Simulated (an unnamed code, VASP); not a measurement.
**TaIn17W3O36 (Ta_In) in two plane-wave programs**

Wanted: the spread between two codes on one cell, functional and k mesh. Of the first pair: The structure shown is the start of the unnamed-code relaxation below; VASP solves that cell, so the two are compared at the walk's first step.

Main program and level: unnamed code; plane waves, with VASP 6.6.1 beside it; PBEsol.

## 1. Starting point

The cell holds 57 atoms: 17 In, 1 Ta, 3 W and 36 O. Cell: a = 9.520 Å, b = 9.520 Å, c = 8.949 Å, α = 90.0°, β = 90.0°, γ = 120.0°. It derives from In6WO12 (In6WO12 (R-3)). Nearest the centre at fractional (0.633, 0.550, 0.689): Ta18 at 0.05 Å, O24 at 2.07 Å, O38 at 2.09 Å, O33 at 2.22 Å, O56 at 2.25 Å, O53 at 2.28 Å, O26 at 2.29 Å, O47 at 2.82 Å.

## 2. The unnamed code: relaxation, PBEsol

The unnamed code runs on its default PAW (the set named soft_2) files.

The two programs are compared at the cell with which this relaxation starts, whose forces are those of its first step.

Contents of input.yaml:

```yaml
crystal:
  lattice:
    - [9.51987652, 0.0, 0.0]
    - [-4.75993826, 8.2444549, 5.0e-08]
    - [0.0, -5.0e-08, 8.94941617]
  atoms:
    - { symbol: In, position: [0.11707317, 0.41700908, 0.02246467] }
    - { symbol: In, position: [0.45040651, 0.08367575, 0.68913133] }
    - { symbol: In, position: [0.78373984, 0.75034242, 0.355798] }
    - { symbol: In, position: [0.29993591, 0.88292683, 0.02246467] }
    - { symbol: Ta, position: [0.63326924, 0.54959349, 0.68913133] }
    - { symbol: In, position: [0.96660258, 0.21626016, 0.355798] }
    - { symbol: In, position: [0.24965758, 0.03339742, 0.355798] }
    - { symbol: In, position: [0.58299092, 0.70006409, 0.02246467] }
    - { symbol: In, position: [0.91632425, 0.36673076, 0.68913133] }
    - { symbol: In, position: [0.21626016, 0.24965758, 0.644202] }
    - { symbol: In, position: [0.54959349, 0.91632425, 0.31086867] }
    - { symbol: In, position: [0.88292683, 0.58299092, 0.97753533] }
    - { symbol: In, position: [0.03339742, 0.78373984, 0.644202] }
    - { symbol: In, position: [0.36673076, 0.45040651, 0.31086867] }
    - { symbol: In, position: [0.70006409, 0.11707317, 0.97753533] }
    - { symbol: In, position: [0.08367575, 0.63326924, 0.31086867] }
    - { symbol: In, position: [0.41700908, 0.29993591, 0.97753533] }
    - { symbol: In, position: [0.75034242, 0.96660258, 0.644202] }
    - { symbol: W, position: [0.0, 0.0, 0.0] }
    - { symbol: W, position: [0.33333333, 0.66666667, 0.66666667] }
    - { symbol: W, position: [0.66666667, 0.33333333, 0.33333333] }
    - { symbol: O, position: [0.13396173, 0.44788141, 0.27185623] }
    - { symbol: O, position: [0.46729507, 0.11454807, 0.93852289] }
    - { symbol: O, position: [0.8006284, 0.78121474, 0.60518956] }
    - { symbol: O, position: [0.31391967, 0.86603827, 0.27185623] }
    - { symbol: O, position: [0.64725301, 0.53270493, 0.93852289] }
    - { symbol: O, position: [0.98058634, 0.1993716, 0.60518956] }
    - { symbol: O, position: [0.21878526, 0.01941366, 0.60518956] }
    - { symbol: O, position: [0.55211859, 0.68608033, 0.27185623] }
    - { symbol: O, position: [0.88545193, 0.35274699, 0.93852289] }
    - { symbol: O, position: [0.1993716, 0.21878526, 0.39481044] }
    - { symbol: O, position: [0.53270493, 0.88545193, 0.06147711] }
    - { symbol: O, position: [0.86603827, 0.55211859, 0.72814377] }
    - { symbol: O, position: [0.01941366, 0.8006284, 0.39481044] }
    - { symbol: O, position: [0.35274699, 0.46729507, 0.06147711] }
    - { symbol: O, position: [0.68608033, 0.13396173, 0.72814377] }
    - { symbol: O, position: [0.11454807, 0.64725301, 0.06147711] }
    - { symbol: O, position: [0.44788141, 0.31391967, 0.72814377] }
    - { symbol: O, position: [0.78121474, 0.98058634, 0.39481044] }
    - { symbol: O, position: [0.17331527, 0.49026817, 0.7856285] }
    - { symbol: O, position: [0.50664861, 0.15693484, 0.45229517] }
    - { symbol: O, position: [0.83998194, 0.8236015, 0.11896184] }
    - { symbol: O, position: [0.15693484, 0.65028623, 0.54770483] }
    - { symbol: O, position: [0.49026817, 0.3169529, 0.2143715] }
    - { symbol: O, position: [0.8236015, 0.98361957, 0.88103816] }
    - { symbol: O, position: [0.01638043, 0.83998194, 0.88103816] }
    - { symbol: O, position: [0.34971377, 0.50664861, 0.54770483] }
    - { symbol: O, position: [0.6830471, 0.17331527, 0.2143715] }
    - { symbol: O, position: [0.16001806, 0.1763985, 0.88103816] }
    - { symbol: O, position: [0.49335139, 0.84306516, 0.54770483] }
    - { symbol: O, position: [0.82668473, 0.50973183, 0.2143715] }
    - { symbol: O, position: [0.1763985, 0.01638043, 0.11896184] }
    - { symbol: O, position: [0.50973183, 0.6830471, 0.7856285] }
    - { symbol: O, position: [0.84306516, 0.34971377, 0.45229517] }
    - { symbol: O, position: [0.3169529, 0.82668473, 0.7856285] }
    - { symbol: O, position: [0.65028623, 0.49335139, 0.45229517] }
    - { symbol: O, position: [0.98361957, 0.16001806, 0.11896184] }
  host:
    repeats: [1, 1, 1]
    atoms:
      - { symbol: In, position: [0.11707317, 0.41700908, 0.02246467] }
      - { symbol: In, position: [0.45040651, 0.08367575, 0.68913133] }
      # ... 55 more atoms of the perfect host
basis:
  ecutwfc: 420
  xc_grid: 2
hamiltonian:
  xc: pbesol
kpoints:
  mp_grid: { grid: [1, 1, 1], shift: [0.25, 0.25, 0.25] }
magnetization:
  spin_polarized: true
  initial_magnetization: 2
  spin_locking: { lock_magnetization: hard }
scf:
  occupations: { method: fixed }
  max_iter: 60
output:
  forces: true
  charged_corrections:
    epsilon: [5.58, 5.58, 5.24]
    static_epsilon: [50.41, 50.41, 19.21]
    defect_position: [0.633269, 0.549593, 0.689131]
relax:
  f_tol: 0.02
  max_steps: 80
  random_displacement: { amplitude: 0.05, seed: 7567 }
checkpoint:
  write: "../q0_M2.relax.run"
  compress: false
  write_wavefunctions: true
  write_every: 100000
```

On the command line:

```console
dft run input.yaml --threads 4 --pin off --max-ram 7536MiB --backend cpu --events-out ev --progress --plain --runs-dir out
```

Numbers of over 12 decimals in the logs are rounded to 6 here.

Output:

```text
Engine: dft, aarch64-unknown-linux-gnu
Pseudopotentials: kind: paw
Pseudopotential: In, paw, valence charge 13, recommended cutoff 420 eV (normal), In.paw
Pseudopotential: Ta, paw, valence charge 13, recommended cutoff 420 eV (normal), Ta.paw
Pseudopotential: W, paw, valence charge 14, recommended cutoff 420 eV (normal), W.paw
Pseudopotential: O, paw, valence charge 6, recommended cutoff 420 eV (normal), O.paw
Functional definition: PBEsol
  exchange = pbesol_x
  correlation = pbesol_c
Crystal: 57 atoms, lattice volume = 702.406 Å³
Basis set: ecut = 420 eV, 13709 PW (Γ), exchange–correlation on 128×128×120 points (8 copies of the dense FFT grid, shifted against one another)
Bands: 304, of which v1, the nominal top of the filled ones, is band 246 counted from 1 (245 counted from 0)
Symmetry: 1 space group operations
k-points: 1
Non-local potential: In, projectors of the file, l = 0: 2, l = 1: 2, l = 2: 2, l = 3: 2
Non-local potential: Ta, projectors of the file, l = 0: 3, l = 1: 2, l = 2: 2, l = 3: 1
Non-local potential: W, projectors of the file, l = 0: 3, l = 1: 2, l = 2: 2, l = 3: 1
Non-local potential: O, projectors of the file, l = 0: 2, l = 1: 2, l = 2: 1
PAW form: soft (Blöchl's): semilocal exchange-correlation on the pseudo side does not see the compensation charge
PAW frozen core: In, regenerated for the run's functional, and the local potential with it (the file was generated under x = pbe(κ = 0.804, μ = 0.219515), c = pbe(β = 0.066725))
PAW frozen core: Ta, regenerated for the run's functional, and the local potential with it (the file was generated under x = pbe(κ = 0.804, μ = 0.219515), c = pbe(β = 0.066725))
PAW frozen core: W, regenerated for the run's functional, and the local potential with it (the file was generated under x = pbe(κ = 0.804, μ = 0.219515), c = pbe(β = 0.066725))
PAW frozen core: O, regenerated for the run's functional, and the local potential with it (the file was generated under x = pbe(κ = 0.804, μ = 0.219515), c = pbe(β = 0.066725))
PAW one-centre angular grid: In, 590 points (default); XC on 64 Gauss nodes
PAW one-centre angular grid: Ta, 590 points (default); XC on 64 Gauss nodes
PAW one-centre angular grid: W, 590 points (default); XC on 64 Gauss nodes
PAW one-centre angular grid: O, 110 points (default); XC on 64 Gauss nodes
Initial density: superposition of atomic densities (chi_scale 0.1, normalization cell, long waves kept (reshape's long-wave potential 0.20 eV rms))
Starting moments: Σ|m| = 2 μB on 57 of 57 sites
Initial wavefunctions: pseudopotential atomic-orbital guess
Functional: x = pbesol(κ = 0.804, μ = 0.123457), c = pbesol(β = 0.046)
SCF iter   1: F=—  HF=-154724.835463 eV  |F-HF|=—  |Δ(HF+E_count)|=         —  Δρ=4.44e-2 (↑4.44e-2 ↓4.30e-2)  dr2=8.04e1  dr2_m=6.70e-1  M=2.000 μB ∫|m|=2.072 μB  β_m=0.30  ethr=3.10e-3  ⟨swp⟩=5.0  Hψ=1726  notcnv=0  defer=110
preconditioner: auto → Resta (q_TF=auto, 2.571 Å⁻¹)  ε∞=4.6  [insulator: Δε(μ)=0.648 eV  Ē_g=15.860 eV  n_scr=198 (ndim 8)  ℏωp=30.0 eV  f_vac=0.000  ε∞_Penn≈4.6]
spin=Collinear: Resta preconditioning applied to the charge; magnetization (m = ρ↑ − ρ↓) channel mixes plain (no charge-response kernel on spin).
SCF iter   2: F=—  HF=-154711.416681 eV  |F-HF|=—  |Δ(HF+E_count)|=    1.34e1  Δρ=2.74e-2 (↑2.66e-2 ↓2.74e-2)  dr2=2.58e1  dr2_m=1.68e-1  M=2.000 μB ∫|m|=2.024 μB  β_m=0.49  ethr=3.10e-3  ⟨swp⟩=4.0  Hψ=1165  notcnv=0  defer=111
SCF iter   3: F=—  HF=-154705.759324 eV  |F-HF|=—  |Δ(HF+E_count)|=    5.66e0  Δρ=1.61e-2 (↑1.61e-2 ↓8.27e-3)  dr2=6.10e0  dr2_m=2.59e-1  M=2.000 μB ∫|m|=2.091 μB  β_m=0.70  ethr=3.10e-3  ⟨swp⟩=4.5  Hψ=1671  notcnv=0  defer=109
SCF iter   4: F=—  HF=-154706.605479 eV  |F-HF|=—  |Δ(HF+E_count)|=   8.46e-1  Δρ=1.79e-2 (↑1.79e-2 ↓7.25e-3)  dr2=9.54e0  dr2_m=3.61e-1  M=2.000 μB ∫|m|=2.115 μB  β_m=0.56  ethr=1.24e-3  ⟨swp⟩=4.0  Hψ=1686  notcnv=0  defer=108
SCF iter   5: F=—  HF=-154705.420311 eV  |F-HF|=—  |Δ(HF+E_count)|=    1.19e0  Δρ=9.52e-3 (↑9.52e-3 ↓3.19e-3)  dr2=2.51e0  dr2_m=1.16e-1  M=2.000 μB ∫|m|=2.131 μB  β_m=0.69  ethr=1.24e-3  ⟨swp⟩=4.0  Hψ=1047  notcnv=0  defer=111
SCF iter   6: F=—  HF=-154705.135715 eV  |F-HF|=—  |Δ(HF+E_count)|=   2.85e-1  Δρ=3.58e-3 (↑3.58e-3 ↓1.98e-3)  dr2=2.86e-1  dr2_m=1.56e-2  M=2.000 μB ∫|m|=2.146 μB  β_m=0.65  ethr=5.11e-4  ⟨swp⟩=3.5  Hψ=1043  notcnv=0  defer=112
SCF iter   7: F=—  HF=-154705.129716 eV  |F-HF|=—  |Δ(HF+E_count)|=   6.00e-3  Δρ=3.86e-3 (↑3.86e-3 ↓6.12e-4)  dr2=3.02e-1  dr2_m=2.26e-2  M=2.000 μB ∫|m|=2.155 μB  β_m=0.71  ethr=5.82e-5  ⟨swp⟩=3.5  Hψ=731  notcnv=0  defer=112
SCF iter   8: F=—  HF=-154705.129640 eV  |F-HF|=—  |Δ(HF+E_count)|=   7.56e-5  Δρ=2.48e-3 (↑2.48e-3 ↓7.16e-4)  dr2=1.13e-1  dr2_m=9.49e-3  M=2.000 μB ∫|m|=2.171 μB  β_m=0.57  ethr=5.82e-5  ⟨swp⟩=3.0  Hψ=578  notcnv=0  defer=112
[...]
k-point 0 ↓: bands = [... 242 lower, 8.9876, 9.0243, 9.0629, 12.2427, 12.3235, 12.3889, 12.5298, 12.5566, ... 54 higher]
--- Relaxed structure (14 steps of the walk, 13 accepted, 0 SCFs on fresh bases) ---
  F+E_penalty+E_count = -154707.95721411 eV   max|allowed force component| = 1.647e-2 eV/Å
  atoms:
    - { symbol: In, position: [0.117274, 0.420700, 0.022275] }
    - { symbol: In, position: [0.447586, 0.077816, 0.690542] }
    - { symbol: In, position: [0.786621, 0.745496, 0.346950] }
    - { symbol: In, position: [0.300628, 0.881580, 0.024676] }
    - { symbol: Ta, position: [0.618283, 0.546073, 0.683366] }
    - { symbol: In, position: [0.969536, 0.215473, 0.352395] }
    - { symbol: In, position: [0.247878, 0.031422, 0.357737] }
    - { symbol: In, position: [0.581828, 0.698845, 0.023820] }
    - { symbol: In, position: [0.915287, 0.374509, 0.684704] }
    - { symbol: In, position: [0.216314, 0.250997, 0.645426] }
    - { symbol: In, position: [0.550585, 0.916486, 0.311264] }
    - { symbol: In, position: [0.877200, 0.586831, 0.986516] }
    - { symbol: In, position: [0.032072, 0.781932, 0.648513] }
    - { symbol: In, position: [0.367639, 0.452902, 0.315673] }
    - { symbol: In, position: [0.704146, 0.121787, 0.974075] }
    - { symbol: In, position: [0.080456, 0.631530, 0.316490] }
    - { symbol: In, position: [0.414089, 0.296303, 0.984326] }
    - { symbol: In, position: [0.755331, 0.972768, 0.639808] }
    - { symbol: W, position: [0.00160518, 0.00187186, -0.00462672] }
    - { symbol: W, position: [0.333762, 0.665475, 0.668508] }
    - { symbol: W, position: [0.663831, 0.328826, 0.337061] }
    - { symbol: O, position: [0.137932, 0.450561, 0.277305] }
    - { symbol: O, position: [0.468302, 0.115856, 0.938924] }
    - { symbol: O, position: [0.783712, 0.770506, 0.606152] }
    - { symbol: O, position: [0.312811, 0.863046, 0.275101] }
    - { symbol: O, position: [0.641805, 0.529211, 0.921905] }
    - { symbol: O, position: [0.981331, 0.204373, 0.602645] }
    - { symbol: O, position: [0.218126, 0.023273, 0.607981] }
    - { symbol: O, position: [0.554269, 0.686700, 0.273662] }
    - { symbol: O, position: [0.885556, 0.363448, 0.932498] }
    - { symbol: O, position: [0.200313, 0.219301, 0.395282] }
    - { symbol: O, position: [0.535542, 0.888005, 0.060271] }
    - { symbol: O, position: [0.830299, 0.542845, 0.716966] }
    - { symbol: O, position: [0.020058, 0.803941, 0.402196] }
    - { symbol: O, position: [0.353852, 0.468616, 0.062995] }
    - { symbol: O, position: [0.686421, 0.136461, 0.724869] }
    - { symbol: O, position: [0.112207, 0.645742, 0.065016] }
    - { symbol: O, position: [0.461211, 0.318745, 0.722484] }
    - { symbol: O, position: [0.784063, 0.979736, 0.392128] }
    - { symbol: O, position: [0.180323, 0.479559, 0.781292] }
    - { symbol: O, position: [0.506059, 0.148702, 0.451659] }
    - { symbol: O, position: [0.835508, 0.817864, 0.110346] }
    - { symbol: O, position: [0.142343, 0.637870, 0.558520] }
    - { symbol: O, position: [0.494205, 0.325375, 0.218667] }
    - { symbol: O, position: [0.829453, 0.992501, 0.875355] }
[...]
- { symbol: O, position: [0.493154, 0.840584, 0.551651] }
    - { symbol: O, position: [0.822624, 0.529311, 0.226942] }
    - { symbol: O, position: [0.176262, 0.016254, 0.119137] }
    - { symbol: O, position: [0.522092, 0.670898, 0.782899] }
    - { symbol: O, position: [0.846472, 0.352552, 0.447698] }
    - { symbol: O, position: [0.314028, 0.825152, 0.786748] }
    - { symbol: O, position: [0.644600, 0.484521, 0.473283] }
    - { symbol: O, position: [0.982998, 0.164251, 0.113257] }
```

The job ended after 6 min (4 threads of Arm Neoverse V1, shared host; peak memory 2.6 GiB).

## 3. VASP: single point, PBEsol, start cell, pair 1

The same cell, functional and mesh now go to VASP, with its own data sets.

Lines of VASP's logs that name or quote its potential files are left out.

Contents of INCAR:

```
SYSTEM = TaIn17W3O36
PREC = Accurate
ENCUT = 520
EDIFF = 1E-06
NELM = 200
ISMEAR = 0
SIGMA = 0.01
LREAL = Auto
ALGO = Normal
GGA = PS
NBANDS = 272
ISPIN = 2
MAGMOM = 0.01 0 0 0.01 0 0 0 0 0 0.01 0.01 0.02 0 0.01 0 0 0 0.02 0.16 0.33 0.12 0.01 0.01 0.01 0.01 0.01 0 0.02 0 0.02 0.01 0.02 0.02 0.01 0.01 0.01 0.01 0 0.01 -0.01 0 0.01 0 0 0 0.01 0.02 0 0 -0 0 0 0.01 -0 0.02 0 0
LASPH = .TRUE.
LMAXMIX = 4
LORBIT = 11
LWAVE = .FALSE.
LCHARG = .FALSE.
ISIF = 2
ISYM = 0
NUPDOWN = 2
GGA_COMPAT = .FALSE.
NCORE = 2
```

Contents of POSCAR:

```
TaIn17W3O36
1.0
    9.5198765150      0.0000000000      0.0000000000
   -4.7599382575      8.2444549029      0.0000000460
    0.0000000000     -0.0000000499      8.9494161692
In Ta W O
17 1 3 36
Direct
    0.1168493775      0.4189064094      0.0173068251
    0.4484962512      0.0793987040      0.6851777681
    0.7841193878      0.7507724999      0.3613681501
    0.3009104274      0.8878109089      0.0195435049
    0.9687213344      0.2216991953      0.3534106505
    0.2481068994      0.0277696974      0.3573888998
    0.5804699978      0.6940633515      0.0230931230
    0.9185340503      0.3727217955      0.6893668666
    0.2110650092      0.2463323599      0.6469786273
    0.5507753158      0.9197178109      0.3062708121
    0.8840908382      0.5875438833      0.9810311429
    0.0386981528      0.7878032094      0.6419416479
    0.3638560968      0.4471675882      0.3063378580
    0.6981483870      0.1131091212      0.9733076248
    0.0836063456      0.6325901563      0.3053242714
    0.4154704770      0.2946650903      0.9750300826
    0.7464052643      0.9609809412      0.6459221302
    0.6382108338      0.5525213114      0.6923334280
    0.0022236037      0.9967374435      0.9976835361
    0.3317582398      0.6674686317      0.6717901878
    0.6687267699      0.3373531724      0.3291504081
    0.1289028146      0.4480406597      0.2707095003
    0.4693049920      0.1200176432      0.9408099741
    0.7965260837      0.7783613478      0.6092149321
    0.3156051027      0.8645903335      0.2766380413
    0.6472698658      0.5293844285      0.9428442947
    0.9753963080      0.1950404301      0.6029662594
    0.2208715673      0.0167819500      0.6086879743
    0.5473505401      0.6868882273      0.2712304269
    0.8909017874      0.3561096618      0.9408782455
    0.2042829116      0.2208894392      0.3980667479
    0.5268704939      0.8837831111      0.0622269597
    0.8676257487      0.5559847304      0.7238549255
    0.0205912841      0.8023840384      0.3894722178
    0.3583402442      0.4720233234      0.0608122327
    0.6874798561      0.1302397853      0.7308692400
    0.1157627786      0.6441248167      0.0652416827
    0.4485611600      0.3124195677      0.7333391208
    0.7810803271      0.9754221613      0.3961530996
    0.1770984554      0.4905419566      0.7896416754
    0.5009573659      0.1558186730      0.4528788154
    0.8423785233      0.8262475914      0.1238575725
    0.1540147621      0.6521161302      0.5442799707
    0.4890731443      0.3211415481      0.2163918795
    0.8265391620      0.9884884010      0.8777503254
    0.0212367258      0.8454466822      0.8801632209
    0.3527150967      0.5123218062      0.5457377201
    0.6814176229      0.1700764971      0.2096479767
    0.1590932807      0.1743930995      0.8863102176
    0.4987446985      0.8436401326      0.5465071541
    0.8214854598      0.5069870671      0.2172435542
    0.1730090333      0.0124752949      0.1229538306
    0.5118433964      0.6814325635      0.7900286270
    0.8391137692      0.3464163557      0.4482968395
    0.3167165880      0.8242925845      0.7906599524
    0.6468009204      0.4920966965      0.4477525574
    0.9789913089      0.1547705726      0.1207780455
```

Contents of KPOINTS:

```
Points of the shifted mesh
1
Reciprocal
 0.2500000000  0.2500000000  0.2500000000 1
```

PAW data sets: In_d, Ta_pv, W and O (PBE family, release 64).

On the command line:

```console
mpirun -np 8 vasp_std
```

Output:

```text
[banner, memory and clock lines left out]
running    8 mpi-ranks, on    1 nodes
[...]
|                                                                             |
|               ----> ADVICE to this user running VASP <----                  |
|                                                                             |
|     You enforced a specific xc type in the INCAR file but a different       |
|     [... a line on the potential file left out ...]
|     I HOPE YOU KNOW WHAT YOU ARE DOING!                                     |
|                                                                             |

 LDA part: xc-table for (Slater+PW92), standard interpolation
 POSCAR, INCAR and KPOINTS ok, starting setup
[...]
entering main loop
       N       E                     dE             d eps       ncg     rms          rms(c)
DAV:   1     0.852921858340E+04    0.85292E+04   -0.19380E+05  1088   0.233E+03
DAV:   2     0.187966228805E+04   -0.66496E+04   -0.64224E+04  1088   0.724E+02
DAV:   3    -0.126431438998E+03   -0.20061E+04   -0.18803E+04  1128   0.334E+02
DAV:   4    -0.449800352349E+03   -0.32337E+03   -0.31563E+03  1488   0.133E+02
[...]
DAV:  20    -0.390076829031E+03   -0.47761E-06   -0.25073E-05  1256   0.145E-02    0.320E-02
DAV:  21    -0.390076827682E+03    0.13488E-05   -0.49202E-06   880   0.610E-03    0.198E-02
DAV:  22    -0.390076827267E+03    0.41461E-06   -0.32614E-06   720   0.469E-03
   1 F= -.39007683E+03 E0= -.39007683E+03  d E =-.457946E-10  mag=     2.0000
```

OUTCAR, selected parts (step 3):

```text
  FREE ENERGIE OF THE ION-ELECTRON SYSTEM (eV)
  ---------------------------------------------------
  free  energy   TOTEN  =      -390.0768272673 eV

  energy  without entropy=     -390.0768272673  energy(sigma->0) =     -390.07682727

 magnetization (x)
# of ion       s       p       d       tot
------------------------------------------
    1        0.002   0.001   0.000   0.003
    2        0.010   0.001   0.001   0.012
    3        0.008   0.001   0.001   0.010
    4        0.006   0.001   0.000   0.008
    5        0.002   0.001   0.000   0.004
    6        0.000   0.000   0.000   0.001
    7        0.012   0.001   0.000   0.014
    8        0.027   0.004   0.001   0.032
    9        0.011   0.003   0.000   0.014
   10        0.001   0.001   0.000   0.002
   11        0.008   0.001   0.001   0.010
   12        0.032   0.004   0.002   0.038
   13        0.001   0.001   0.000   0.002
[...]
--------------------------------------------------
tot          0.216   0.113   1.308   1.636
```

The run ends at a pressure of 1.05 GPa, with forces up to 3.2 eV/Å.

(Continued in part 2 of 2.)

[Lines on the potential files, build, host, timing and source positions are cut from VASP's logs without a mark.]

[Logs are printed without paths, hosts, clocks, repeated set-up lines and the standing remarks that a program may print on its own settings, such as how far it seeks lower states.]

[Hosts, paths, dates, database ids (printed as entryN), source tags and the programs' standing remarks are cut or masked in the printed files.]

[VASP runs that did not converge can be left out without a line of their own.]
